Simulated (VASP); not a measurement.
# PbSe in VASP: a series of runs, part 2 of 2

VASP 6.6.1.

### 3 Surface energy, PBEsol

File INCAR.step1:

```
SYSTEM = PbSe
PREC = Accurate
ENCUT = 310
EDIFF = 1E-7
ISMEAR = 0
SIGMA = 0.2
LREAL = .False.
LASPH = .True.
ALGO = Normal
NELM = 120
LWAVE = .False.
LCHARG = .False.
GGA = PS
KPAR = 8
```

File KPOINTS.step1:

```
Automatic mesh
0
Gamma
  6 6 18
  0 0 0
```

File POSCAR.step1:

```
PbSe
1.0
    4.3096683404      0.0000000000      0.0000000000
    0.0000000000      4.3096683404      0.0000000000
    2.1548341701      2.1548341701      3.0473957081
Pb Se
1 1
Direct
    0.0000000000      0.0000000000      0.0000000000
    0.5000000000      0.5000000000      0.0000000000
```

File INCAR.step2:

```
SYSTEM = PbSe
PREC = Accurate
ENCUT = 310
EDIFF = 1E-7
ISMEAR = 0
SIGMA = 0.2
LREAL = .False.
LASPH = .True.
ALGO = Normal
NELM = 120
LWAVE = .False.
LCHARG = .False.
GGA = PS
KPAR = 8
LVHAR = .True.
LVACPOTAV = .True.
LDIPOL = .True.
IDIPOL = 3
DIPOL = 0.5 0.5 0.5
```

File KPOINTS.step2:

```
Automatic mesh
0
Gamma
  6 6 1
  0 0 0
```

File POSCAR.step2:

```
PbSe
1.0
    4.3096683404      0.0000000000      0.0000000000
    0.0000000000      4.3096683404      0.0000000000
    0.0000000000      0.0000000000     15.0947914145
Pb Se
3 3
Direct
    0.2500000000      0.2500000000      0.2981160770
    0.7500000000      0.7500000000      0.5000000000
    0.2500000000      0.2500000000      0.7018839230
    0.7500000000      0.7500000000      0.2981160770
    0.2500000000      0.2500000000      0.5000000000
    0.7500000000      0.7500000000      0.7018839230
```

Potentials or basis: VASP PAW PBE potentials, release 64 (Pb_d, Se).

Run with:

```sh
$ cat potpaw_PBE.64/Pb_d/POTCAR potpaw_PBE.64/Se/POTCAR > POTCAR
$ cp INCAR.step1 INCAR
$ cp KPOINTS.step1 KPOINTS
$ cp POSCAR.step1 POSCAR
$ mpirun -np 8 vasp_std > vasp.out
$ rm WAVECAR CHG
$ cp INCAR.step2 INCAR
$ cp KPOINTS.step2 KPOINTS
$ cp POSCAR.step2 POSCAR
$ mpirun -np 8 vasp_std > vasp.out
```

OUTCAR:

```text
SYSTEM = PbSe
   PREC = Accurate
   ENCUT = 310
   EDIFF = 1E-7
   ISMEAR = 0
   LREAL = .False.
   LASPH = .True.
   NELM = 120
   GGA = PS

 Found     10 irreducible k-points:

 Following reciprocal coordinates:
            Coordinates               Weight
  0.000000  0.000000  0.000000      1.000000
  0.166667  0.000000  0.000000      4.000000
  0.333333  0.000000  0.000000      4.000000
  0.500000  0.000000  0.000000      2.000000
  0.166667  0.166667  0.000000      4.000000
  0.333333  0.166667  0.000000      8.000000
   k-points           NKPTS =     10   k-points in BZ     NKDIM =     10   number of bands    NBANDS=     36
   number of dos      NEDOS =    301   number of ions     NIONS =      6
   total plane-waves  NPLWV =  70560
   dimension x,y,z NGX =    28 NGY =   28 NGZ =   90
   dimension x,y,z NGXF=    56 NGYF=   56 NGZF=  180
   ions per type =               3   3
   NGX,Y,Z   is equivalent  to a cutoff of  10.80, 10.80,  9.91 a.u.
   NGXF,Y,Z  is equivalent  to a cutoff of  21.60, 21.60, 19.82 a.u.
 SYSTEM =  PbSe
   PREC   = accura    normal or accurate (medium, high low for compatibility)
   ISTART =      0    job   : 0-new  1-cont  2-samecut
   ICHARG =      2    charge: 1-file 2-atom 10-const
   ISPIN  =      1    spin polarized calculation?
   LNONCOLLINEAR =      F non collinear calculations
   LSORBIT =      F    spin-orbit coupling
   LASPH  =      T    aspherical Exc in radial PAW
   ENCUT  =  310.0 eV  22.78 Ry    4.77 a.u.   6.19  6.19 21.67*2*pi/ulx,y,z
   NELM   =    120;   NELMIN=  2; NELMDL= -5     # of ELM steps
   EDIFF  = 0.1E-06   stopping-criterion for ELM
   LREAL  =      F    real-space projection
   EDIFFG = 0.1E-05   stopping-criterion for IOM
   NSW    =      0    number of steps for IOM
   IBRION =     -1    ionic relax: 0-MD 1-quasi-New 2-CG
   NFREE  =      0    steps in history (QN), initial steepest desc. (CG)
   ISIF   =      2    stress and relaxation
   ISYM   =      2    0-nonsym 1-usesym 2-fastsym
   POTIM  = 0.5000    time-step for ionic-motion
   TEBEG  =    0.0;   TEEND  =   0.0 temperature during run

   SCALEE = 1.0000    scale energy and forces
   PSTRESS=    0.0 pullay stress
   NELECT =      60.0000    total number of electrons
   NUPDOWN=      -1.0000    fix difference up-down
   EMIN   =  10.00;   EMAX   =-10.00  energy-range for DOS
   EFERMI =   0.00;   METHOD = LEGACY
   ISMEAR =     0;   SIGMA  =   0.20  broadening in eV -4-tet -1-fermi 0-gaus
   EFERMI_NEDOS =   21; number of points for ismear=-14 and -15
   IALGO  =     38    algorithm
   IMIX   =      4    mixing-type and parameters
     AMIX     =   0.40;   BMIX     =  1.00
     AMIX_MAG =   1.60;   BMIX_MAG =  1.00
  volume/ion in A,a.u.               =      46.73       315.33
  Fermi-wavevector in a.u.,A,eV,Ry     =   0.979235  1.850486 13.046646  0.958901
  Thomas-Fermi vector in A             =   2.110073
   LORBIT       =      0    0 simple, 1 ext, 2 COOP (PROOUT), +10 PAW based schemes
   GGA     = PS    functional components
   LHFCALC =     F    Hartree Fock is set to
   AEXX    =    0.0000 exact exchange contribution
   IVDW    =     0    specifies the selected vdW correction
   LEPSILON=     F    determine dielectric tensor
   LRPA    =     F    only Hartree local field effects (RPA)

   CSHIFT  =0.1000    complex shift for real part using Kramers Kronig

   OMEGAMAX=  -1.0    maximum frequency
 non-spin polarized calculation
 Gauss-broadening in eV      SIGMA  =   0.20
  energy-cutoff  :      310.00
  volume of cell :      280.36
 maximum number of plane-waves:      3488
 NGX is ok and might be reduce to    28
   NGX = 13   NGY = 13   NGZ = 43

 number of electron      60.0000004 magnetization

 DIPCOR: dipole corrections for dipol
 direction  3 min pos     1,
 dipolmoment           0.000000      0.000000     -0.000000 electrons x Angstroem
 Tr[quadrupol]      -133.676252

 energy correction for charged system         0.000000 eV

 dipol+quadrupol energy correction           -0.000000 eV

 added-field ion interaction          0.000000 eV  (added to PSCEN)

 Free energy of the ion-electron system (eV)
  ---------------------------------------------------
  ext. energy  EPLUGINS =         0.00000000
  ---------------------------------------------------
  free energy    TOTEN  =       -26.03166770 eV

  energy without entropy =      -26.03117101  energy(sigma->0) =      -26.03141936

 E-fermi :   1.5523     XC(G=0):  -6.6421

 val. band max:        1.1896511175   @ k =   0.5000   0.0000   0.0000
 cond. band min:       1.9139083992   @ k =   0.5000   0.0000   0.0000
 fundamental gap:      0.7242572817
 Fermi energy:         1.5523038691

 k-point     1 :       0.0000    0.0000    0.0000
  band No.  band energies     occupation
      1     -15.6275      2.00000
      2     -15.6117      2.00000
      3     -15.5256      2.00000
      4     -15.5256      2.00000
      5     -15.5250      2.00000
      6     -15.5250      2.00000
[... 28 lines left out ...]
     35       6.0869      0.00000
     36       6.1296      0.00000

 k-point     2 :       0.1667    0.0000    0.0000
  band No.  band energies     occupation
      1     -15.6183      2.00000
      2     -15.6038      2.00000
      3     -15.5284      2.00000
      4     -15.5283      2.00000
      5     -15.5253      2.00000
      6     -15.5252      2.00000
[... 28 lines left out ...]
     35       5.1617      0.00000
     36       5.2459      0.00000

 k-point     3 :       0.3333    0.0000    0.0000
  band No.  band energies     occupation
      1     -15.6009      2.00000
      2     -15.5894      2.00000
      3     -15.5343      2.00000
      4     -15.5338      2.00000
      5     -15.5249      2.00000
      6     -15.5241      2.00000
[... 28 lines left out ...]
     35       3.7469      0.00000
     36       3.9541      0.00000

 k-point     4 :       0.5000    0.0000    0.0000
  band No.  band energies     occupation
      1     -15.5926      2.00000
      2     -15.5828      2.00000
      3     -15.5377      2.00000
      4     -15.5363      2.00000
      5     -15.5251      2.00000
      6     -15.5236      2.00000
[... 28 lines left out ...]
     35       3.1806      0.00000
     36       3.3707      0.00000

 k-point     5 :       0.1667    0.1667    0.0000
  band No.  band energies     occupation
      1     -15.6110      2.00000
      2     -15.5971      2.00000
      3     -15.5286      2.00000
      4     -15.5281      2.00000
      5     -15.5276      2.00000
      6     -15.5275      2.00000
[... 28 lines left out ...]
     35       4.1721      0.00000
     36       5.4960      0.00000

 k-point     6 :       0.3333    0.1667    0.0000
  band No.  band energies     occupation
      1     -15.5970      2.00000
      2     -15.5843      2.00000
      3     -15.5339      2.00000
      4     -15.5336      2.00000
      5     -15.5275      2.00000
      6     -15.5271      2.00000
[... 28 lines left out ...]
     35       3.9283      0.00000
     36       5.0170      0.00000

 [... further k-points ...]
[... 5 lines left out ...]
  --------------------------------------------------------------------------------------
  -------------------------------------------------------------------------------------
  Total       -1.6826944     -1.6826944     -3.1654301      0.0000000      0.0000000      0.0000000
  in kB       -9.6161452     -9.6161452    -18.0895806      0.0000000      0.0000000      0.0000000
  external PRESSURE =     -12.4406237 kB  Pullay stress =       0.0000000 kB

 VOLUME and BASIS-vectors are now :
 -----------------------------------------------------------------------------
  energy-cutoff  :      310.00
  volume of cell :      280.36
      direct lattice vectors                 reciprocal lattice vectors
     4.309668340  0.000000000  0.000000000     0.232036417  0.000000000  0.000000000
     0.000000000  4.309668340  0.000000000     0.000000000  0.232036417  0.000000000
     0.000000000  0.000000000 15.094791414     0.000000000  0.000000000  0.066248017

 POSITION                                       TOTAL-FORCE (eV/Angst)
 -----------------------------------------------------------------------------------
      1.07742      1.07742      4.50000        -0.000000     -0.000000      0.348654
      3.23225      3.23225      7.54740         0.000000     -0.000000      0.000000
      1.07742      1.07742     10.59479         0.000000      0.000000     -0.348654
      3.23225      3.23225      4.50000         0.000000     -0.000000      0.093471
      1.07742      1.07742      7.54740         0.000000     -0.000000      0.000000
      3.23225      3.23225     10.59479         0.000000     -0.000000     -0.093471
 -----------------------------------------------------------------------------------
    total drift:                                0.000000      0.000000     -0.000000

  FREE ENERGIE OF THE ION-ELECTRON SYSTEM (eV)
  ---------------------------------------------------
  free  energy   TOTEN  =       -26.0316677035 eV

  energy  without entropy=      -26.0311710076  energy(sigma->0) =      -26.03141936
```

It took 17 s on 8 MPI ranks of AMD EPYC 9R45 (Zen 5), shared host; peak memory 0.26 GiB.

The run converged, but some of its settings lie outside the range that counts as converged, so its numbers aren't taken as properties of the slab.

What came out:

```yaml
Free_energy: -26.0317 eV
Largest_force: 0.349 eV/Å
Band_gap_on_the_k_mesh: 0.72 eV, direct
```

Caveat: the PAW data sets were made with another functional, which shifts forces and pressure a little; spin-orbit coupling is left out, which as a rule narrows the gap of such compounds by several tenths of an eV.
